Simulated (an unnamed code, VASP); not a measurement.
# NiSe (Sederholmite) in two plane-wave programs

One calculation is typed for both programs; each brings its own data sets and cutoff. How far apart do they land? The cell is taken from a series of VASP runs on this material, whose earlier steps may have relaxed, scaled or displaced it; both programs get it as it stands.

Method: plane waves, with VASP 6.6.1 beside it; relaxation of cell and atoms at PBEsol with D3(BJ), in the unnamed code.

## Step 1: Starting point

Symmetry: P6_3/mmc, No. 194, hexagonal system. The conventional cell has a = 3.612 Å, b = 3.612 Å, c = 5.069 Å, α = 90.00°, β = 90.00°, γ = 120.00°. Se has 6 Ni at 2.44 Å nearest. Ni has 6 Se at 2.44 Å and 2 Ni at 2.53 Å nearest. Farther neighbours and most contacts between anions are not listed.

Structure file:

```cif
data_structure
_symmetry_space_group_name_H-M 'P6_3/mmc'
_symmetry_Int_Tables_number 194
_cell_length_a 3.6123
_cell_length_b 3.6123
_cell_length_c 5.0687
_cell_angle_alpha 90.000
_cell_angle_beta 90.000
_cell_angle_gamma 120.000
_cell_volume 57.28
loop_
_atom_site_label
_atom_site_type_symbol
_atom_site_symmetry_multiplicity
_atom_site_Wyckoff_symbol
_atom_site_fract_x
_atom_site_fract_y
_atom_site_fract_z
_atom_site_occupancy
Se1 Se 2 c 0.66667 0.33333 0.75000 1
Ni1 Ni 2 a 0.00000 0.00000 0.50000 1
```

## Step 2: unnamed code: relaxation of cell and atoms, PBEsol with D3(BJ)

The unnamed code runs on its default PAW (the set named soft_2) files.

The relaxed volume is the usual yardstick between codes: its relative difference is about their pressure difference at one cell divided by the bulk modulus.

Contents of input.yaml:

```yaml
crystal:
  lattice:
    - [3.6122670623, 0.0, 0.0]
    - [-1.8061335312, 3.1283150412, 0.0]
    - [0.0, 0.0, 5.0686750273]
  atoms:
    - { symbol: Se, position: [0.6666666667, 0.3333333333, 0.75] }
    - { symbol: Se, position: [0.3333333333, 0.6666666667, 0.25] }
    - { symbol: Ni, position: [0.0, 0.0, 0.5], spin: 1.0 }
    - { symbol: Ni, position: [0.0, 0.0, 0.0], spin: -1.0 }
hamiltonian:
  xc: pbesol
  pseudopotentials: { kind: paw }
  dispersion: d3bj
magnetization:
  spin_polarized: true
kpoints:
  mp_grid: { grid: [12, 12, 6] }
scf:
  occupations: { method: gaussian, width: 0.05 }
relax:
  f_tol: 0.01
  max_steps: 60
  cell: { stress_tol: 0.05 }
output:
  forces: true
  stress: true
```

Command:

```console
dft run input.yaml --threads 4 --pin off --max-ram 9216MiB --backend cpu --events-out ev --progress --plain --runs-dir out
```

Numbers of over 12 decimals in the logs are rounded to 6 here.

The program printed:

```text
Engine: dft, aarch64-unknown-linux-gnu
Pseudopotentials: kind: paw
Pseudopotential: Se, paw, valence charge 16, recommended cutoff 420 eV (normal), Se.paw
Pseudopotential: Ni, paw, valence charge 18, recommended cutoff 420 eV (normal), Ni.paw
Functional definition: PBEsol
  exchange = pbesol_x
  correlation = pbesol_c
Crystal: 4 atoms, lattice volume = 57.278 Å³
Basis set: ecut = 420 eV, 1109 PW (Γ), exchange–correlation on 50×50×72 points (8 copies of the dense FFT grid, shifted against one another)
Bands: 42, of which v1, the nominal top of the filled ones, is band 34 counted from 1 (33 counted from 0)
Symmetry: 12 space group operations
Space group: P-3m1 (ITA 164), of the structure as read, at distance tolerance 3.9e-5 Å
Magnetic group: BNS 194.269 (UNI 1499), of the structure as read, at distance tolerance 3.9e-5 Å
k-points: 100 of 864
Non-local potential: Se, projectors of the file, l = 0: 2, l = 1: 2, l = 2: 3, l = 3: 1
Non-local potential: Ni, projectors of the file, l = 0: 3, l = 1: 2, l = 2: 3, l = 3: 1
PAW form: soft (Blöchl's): semilocal exchange-correlation on the pseudo side does not see the compensation charge
PAW frozen core: Se, regenerated for the run's functional, and the local potential with it (the file was generated under x = pbe(κ = 0.804, μ = 0.219515), c = pbe(β = 0.066725))
PAW frozen core: Ni, regenerated for the run's functional, and the local potential with it (the file was generated under x = pbe(κ = 0.804, μ = 0.219515), c = pbe(β = 0.066725))
PAW one-centre angular grid: Se, 590 points (default); XC on 64 Gauss nodes
PAW one-centre angular grid: Ni, 590 points (default); XC on 64 Gauss nodes
Initial density: superposition of atomic densities (chi_scale 0.1, normalization cell)
Starting moments: Σ|m| = 2 μB on 2 of 4 sites
Starting magnetic order: altermagnet, g-wave, bulk spin-momentum locking; spin-degenerate planes through Γ normal to [0 0 1], [1 -1 0], [1 2 0], [2 1 0] of the run's lattice
Initial wavefunctions: pseudopotential atomic-orbital guess
Functional: x = pbesol(κ = 0.804, μ = 0.123457), c = pbesol(β = 0.046)
iter 1 solved again at ethr=7.54e-4 eV; its pass at ethr=3.10e-3 eV (dr2=5.13e-1 eV) is discarded
SCF iter   1: F=—  HF=-22456.995944 eV  |F-HF|=—  |Δ(HF+E_count)|=         —  Δρ=2.66e-2 (↑2.66e-2 ↓2.66e-2)  dr2=5.16e-1  dr2_m=1.43e-1  M=-0.000 μB ∫|m|=1.713 μB  β_m=0.30  ethr=7.54e-4  ⟨swp⟩=1.2  Hψ=39056  notcnv=0
Mixer restart at iter 1: flushing history
preconditioner: auto → Kerker (q_TF=auto, 2.807 Å⁻¹)  [metal: Δε(μ)=0.006 eV  Ē_g=9.515 eV  σ=0.050 eV  W_gap=0.07  n_scr=22 (ndim 8)  ℏωp=27.8 eV  f_vac=0.000  D(μ)=3.23/eV (n_scr^D=34)]
spin=Collinear: Kerker preconditioning applied to the charge; magnetization (m = ρ↑ − ρ↓) channel mixes plain (no charge-response kernel on spin).
SCF iter   2: F=—  HF=-22458.339891 eV  |F-HF|=—  |Δ(HF+E_count)|=    1.34e0  Δρ=2.68e-2 (↑2.68e-2 ↓2.67e-2)  dr2=8.56e-1  dr2_m=1.49e-1  M=0.000 μB ∫|m|=1.547 μB  β_m=0.65  ethr=7.54e-4  ⟨swp⟩=2.0  Hψ=9969  notcnv=0
SCF iter   3: F=—  HF=-22460.276830 eV  |F-HF|=—  |Δ(HF+E_count)|=    1.94e0  Δρ=2.61e-2 (↑2.61e-2 ↓2.61e-2)  dr2=9.19e-1  dr2_m=1.99e-1  M=-0.000 μB ∫|m|=1.309 μB  β_m=0.39  ethr=7.54e-4  ⟨swp⟩=3.0  Hψ=13306  notcnv=0
SCF iter   4: F=—  HF=-22460.641133 eV  |F-HF|=—  |Δ(HF+E_count)|=   3.64e-1  Δρ=2.11e-2 (↑2.11e-2 ↓2.11e-2)  dr2=5.49e-1  dr2_m=1.20e-1  M=-0.000 μB ∫|m|=1.107 μB  β_m=0.25  ethr=7.54e-4  ⟨swp⟩=2.0  Hψ=11010  notcnv=0  defer=574
SCF iter   5: F=—  HF=-22460.935171 eV  |F-HF|=—  |Δ(HF+E_count)|=   2.94e-1  Δρ=1.33e-2 (↑1.33e-2 ↓1.33e-2)  dr2=8.34e-2  dr2_m=5.10e-2  M=-0.000 μB ∫|m|=0.944 μB  β_m=0.83  ethr=7.54e-4  ⟨swp⟩=2.9  Hψ=11821  notcnv=0  defer=574
SCF iter   6: F=—  HF=-22461.184192 eV  |F-HF|=—  |Δ(HF+E_count)|=         —  Δρ=1.55e-2 (↑1.54e-2 ↓1.55e-2)  dr2=2.03e-1  dr2_m=5.92e-2  M=-0.000 μB ∫|m|=0.299 μB  β_m=0.83  ethr=1.23e-4  ⟨swp⟩=3.0  Hψ=15040  notcnv=0  defer=576
Mixer restart at iter 6: flushing history
SCF iter   7: F=—  HF=-22461.251805 eV  |F-HF|=—  |Δ(HF+E_count)|=   6.76e-2  Δρ=1.73e-2 (↑1.73e-2 ↓1.71e-2)  dr2=2.90e-1  dr2_m=2.82e-2  M=0.000 μB ∫|m|=0.174 μB  β_m=0.68  ethr=1.23e-4  ⟨swp⟩=3.0  Hψ=17220  notcnv=0  defer=576
SCF iter   8: F=—  HF=-22461.174886 eV  |F-HF|=—  |Δ(HF+E_count)|=   7.69e-2  Δρ=8.34e-3 (↑8.23e-3 ↓8.34e-3)  dr2=6.18e-2  dr2_m=1.50e-2  M=-0.000 μB ∫|m|=0.166 μB  β_m=0.71  ethr=1.23e-4  ⟨swp⟩=3.0  Hψ=18703  notcnv=0  defer=582
SCF iter   9: F=—  HF=-22461.162565 eV  |F-HF|=—  |Δ(HF+E_count)|=   1.23e-2  Δρ=3.01e-3 (↑3.01e-3 ↓2.84e-3)  dr2=2.71e-3  dr2_m=3.65e-3  M=0.000 μB ∫|m|=0.075 μB  β_m=0.86  ethr=9.10e-5  ⟨swp⟩=2.1  Hψ=11501  notcnv=0  defer=582
SCF iter  10: F=—  HF=-22461.162376 eV  |F-HF|=—  |Δ(HF+E_count)|=   1.89e-4  Δρ=1.51e-3 (↑5.79e-4 ↓1.51e-3)  dr2=4.12e-4  dr2_m=5.43e-4  M=-0.000 μB ∫|m|=0.030 μB  β_m=0.75  ethr=3.99e-6  ⟨swp⟩=2.0  Hψ=13037  notcnv=0  defer=582
SCF iter  11: F=—  HF=-22461.162195 eV  |F-HF|=—  |Δ(HF+E_count)|=   1.81e-4  Δρ=1.02e-3 (↑1.02e-3 ↓4.57e-4)  dr2=7.67e-4  dr2_m=5.26e-5  M=0.000 μB ∫|m|=0.009 μB  β_m=0.59  ethr=6.05e-7  ⟨swp⟩=2.0  Hψ=15390  notcnv=0  defer=582
SCF iter  12: F=—  HF=-22461.162143 eV  |F-HF|=—  |Δ(HF+E_count)|=   5.29e-5  Δρ=1.87e-4 (↑1.53e-4 ↓1.87e-4)  dr2=2.28e-5  dr2_m=4.47e-6  M=-0.000 μB ∫|m|=0.004 μB  β_m=0.56  ethr=6.05e-7  ⟨swp⟩=2.0  Hψ=10796  notcnv=0  defer=582
SCF iter  13: F=—  HF=-22461.162153 eV  |F-HF|=—  |Δ(HF+E_count)|=   1.00e-5  Δρ=4.52e-5 (↑3.87e-5 ↓4.52e-5)  dr2=1.57e-7  dr2_m=8.31e-7  M=-0.000 μB ∫|m|=0.002 μB  β_m=0.78  ethr=3.35e-8  ⟨swp⟩=2.9  Hψ=14852  notcnv=0  defer=582
SCF iter  14: F=—  HF=-22461.162153 eV  |F-HF|=—  |Δ(HF+E_count)|=   2.38e-7  Δρ=6.69e-6 (↑5.96e-6 ↓6.69e-6)  dr2=5.57e-8  dr2_m=7.76e-9  M=-0.000 μB ∫|m|=0.000 μB  β_m=0.89  ethr=2.30e-10  ⟨swp⟩=2.0  Hψ=15203  notcnv=0  defer=582
SCF iter  15: F=—  HF=-22461.162153 eV  |F-HF|=—  |Δ(HF+E_count)|=   1.54e-8  Δρ=4.57e-6 (↑4.57e-6 ↓3.75e-6)  dr2=3.52e-8  dr2_m=1.60e-10  M=-0.000 μB ∫|m|=0.000 μB  β_m=0.95  ethr=8.20e-11  ⟨swp⟩=2.2  Hψ=10693  notcnv=0  defer=582
SCF iter  16: F=—  HF=-22461.162153 eV  |F-HF|=—  |Δ(HF+E_count)|=   1.88e-9  Δρ=1.01e-6 (↑5.83e-7 ↓1.01e-6)  dr2=9.28e-10  dr2_m=3.63e-11  M=-0.000 μB ∫|m|=0.000 μB  β_m=0.97  ethr=5.18e-11  ⟨swp⟩=2.0  Hψ=9976  notcnv=0  defer=582
SCF iter  17: F=-22461.162153 eV  HF=-22461.162153 eV  |F-HF|=3.73e-8  |Δ(HF+E_count)|=   2.12e-9  Δρ=4.40e-6 (↑4.40e-6 ↓4.40e-6)  dr2=3.87e-8  dr2_m=5.04e-14  M=-0.000 μB ∫|m|=0.000 μB  ethr=1.36e-12  ⟨swp⟩=1.4  Hψ=23798  notcnv=0
WARN: the starting moments were not kept: the SCF closed with an absolute magnetisation of 3.1e-7 μB, where they sum to 2 μB in size (2 sites). That is at most 0.1 of that sum. Measured as dr2_m measures the in/out step, that magnetisation stands 1.7e-14 eV from none, at or under the dr2_threshold of 1.0e-7 eV: it is no larger than a step whose dr2_m would equal this threshold. The system may hold no moment; this SCF [...]
SCF 1 converged in 17 iterations: F = -22461.162153 eV  dr2 = 3.87e-8
  greatest PAW one-centre occupation: 1.001 electrons in one spin orbital (limit 2), on the Ni atom at site 2 (counted from 0), in its partial waves of l = 1
relax step   1: F+E_penalty+E_count = -22461.16215277 eV  Δ(F+E_penalty+E_count) = +0.000e0 eV  max|allowed force component| = 3.478e-5 eV/Å  Δτ_max = 0.0000 Å  P = -0.315 GPa  Ω = 57.278 Å³  (17 SCF iters, dr2 threshold 1.00e-7 eV, accepted)
[...]
relax step   2: F+E_penalty+E_count = -22461.16228445 eV  Δ(F+E_penalty+E_count) = -1.317e-4 eV  max|allowed force component| = 4.699e-6 eV/Å  Δτ_max = 0.0000 Å  P = -0.094 GPa  Ω = 57.190 Å³  energy of the carried Pulay correction = +1.924e-5 eV  (8 SCF iters, dr2 threshold 2.78e-7 eV, accepted)
[...]
relax step   3: F+E_penalty+E_count = -22461.16230566 eV  Δ(F+E_penalty+E_count) = -2.121e-5 eV  max|allowed force component| = 2.695e-5 eV/Å  Δτ_max = 0.0000 Å  P = +0.001 GPa  Ω = 57.152 Å³  energy of the carried Pulay correction = +2.778e-5 eV  (8 SCF iters, dr2 threshold 3.52e-8 eV, accepted)
[...]
relax step   4: F+E_penalty+E_count = -22461.16227502 eV  Δ(F+E_penalty+E_count) = +3.064e-5 eV  max|allowed force component| = 2.349e-5 eV/Å  Δτ_max = 0.0000 Å  P = +0.001 GPa  Ω = 57.152 Å³  stress off target by 7.05e-3 GPa  SCF on the basis re-selected at this cell (its energy is not comparable with the rows above)  (8 SCF iters)
basis re-selected at this cell: Δ(F+E_penalty+E_count) = +3.064e-5 eV, ΔP = +0.001 GPa vs the last step (what re-selecting the basis moved, of the pressure what is left beyond the Pulay correction that the steps carried, after the strain that the cell walked since its last selection, with what the two solves' SCF thresholds leave and, on support functions, any second-order correction that the steps lacked; it is no m [...]
SCF converged after 8 iterations
Magnetization: 0.0000 μB (34.0000 up, 34.0000 down)
Absolute magnetization: 0.0000 μB (∫|ρ↑−ρ↓|, with the PAW one-centre terms)
Spin contamination: 0.0000 ħ² per cell (⟨S²⟩ above its minimum at these occupations)
Per-site moments (μB) at R_I (Å): [(5.988474172937557e-10, 1.005918), (5.988475702252265e-10, 1.005918), (4.789514413906168e-7, 1.005918), (-4.7649861464555474e-7, 1.005919)]
Free energy (F): -22461.162275 eV
Harris-Foulkes:  -22461.162275 eV  (|F-HF|=3.64e-12)
Internal energy: -22461.156790 eV  (E = F + TS)
E sigma→0 (E₀):  -22461.159533 eV
Entropy (-TS):   -0.005485 eV (-1.371 meV/atom)
Fermi energy:    15.634873 eV
--- Per-component energies (eV) ---
  E_band       = -1231.607595
  E_kinetic    = 810.442435
  E_local      = -11739.359621  (includes V_loc(G=0)·N_el)
  E_nonlocal   = 104.217260
  E_hartree    = 5322.445143
  E_xc         = -377.343612
  E_vxc        = -417.274852  (∫ρ·V_xc dr)
  E_paw        = -6938.400248  (= ΣΔE_a)
  E_vpaw       = -634.522736  (= ΣTr[D̂ρ^β])
  E_aug_tail   = -0.000159  (compensation charges beyond the density's cutoff)
  E_ewald      = -9643.890038
  E_disp       = -1.679429  (pairwise vdW)
  E_core_change = 2.411479  (= ΣΔE_core)
  E_smearing   = -0.005485  (= −TS)
  E_closure    = -0.000000  (closes the sum)
  Σ components = -22461.162275   (vs F -22461.162275, Δ=0.00e0)
--- Forces (eV/Å), atoms counted from 1 ---
  atom   1  Se     0.00000000     0.00000000     0.00002349
  atom   2  Se    -0.00000000    -0.00000000    -0.00002349
  atom   3  Ni     0.00000000    -0.00000000     0.00000000
  atom   4  Ni     0.00000000    -0.00000000     0.00000000
  max |Σ_I F_I| component: 4.63e-18 eV/Å
--- Stress (GPa, compression-positive) ---
        0.005756       0.000000      -0.000000
        0.000000       0.005756       0.000000
       -0.000000       0.000000      -0.007046
  P = ⅓ Tr σ = 0.0015 GPa (0.015 kbar)
--- Relaxed structure (3 steps of the walk, 3 accepted, 1 SCFs on fresh bases) ---
  F+E_penalty+E_count = -22461.16227502 eV   max|allowed force component| = 2.349e-5 eV/Å   (the final SCF, on the basis selected at the relaxed cell)
  cell:  # Å, volume = 57.1519 Å³
    - [3.609985, 2.884919776298127e-11, 0]
    - [-1.804993, 3.126339, 0]
    - [0, 0, 5.063947]
  atoms:
    - { symbol: Se, position: [0.666667, 0.333333, 0.750000] }
    - { symbol: Se, position: [0.333333, 0.666667, 0.250000] }
    - { symbol: Ni, position: [0, 0, 0.5] }
    - { symbol: Ni, position: [0, 0, 0] }
```

It took 61 s on 4 threads of Arm Neoverse N1, shared host; peak memory 0.67 GiB.

[end of part 1 of 2]

[Lines on the potential files, build, host, timing and source positions are cut from VASP's logs without a mark.]

[Logs are printed without paths, hosts, clocks, repeated set-up lines and the standing remarks that a program may print on its own settings, such as how far it seeks lower states.]

[Hosts, paths, dates, database ids (printed as entryN), source tags and the programs' standing remarks are cut or masked in the printed files.]
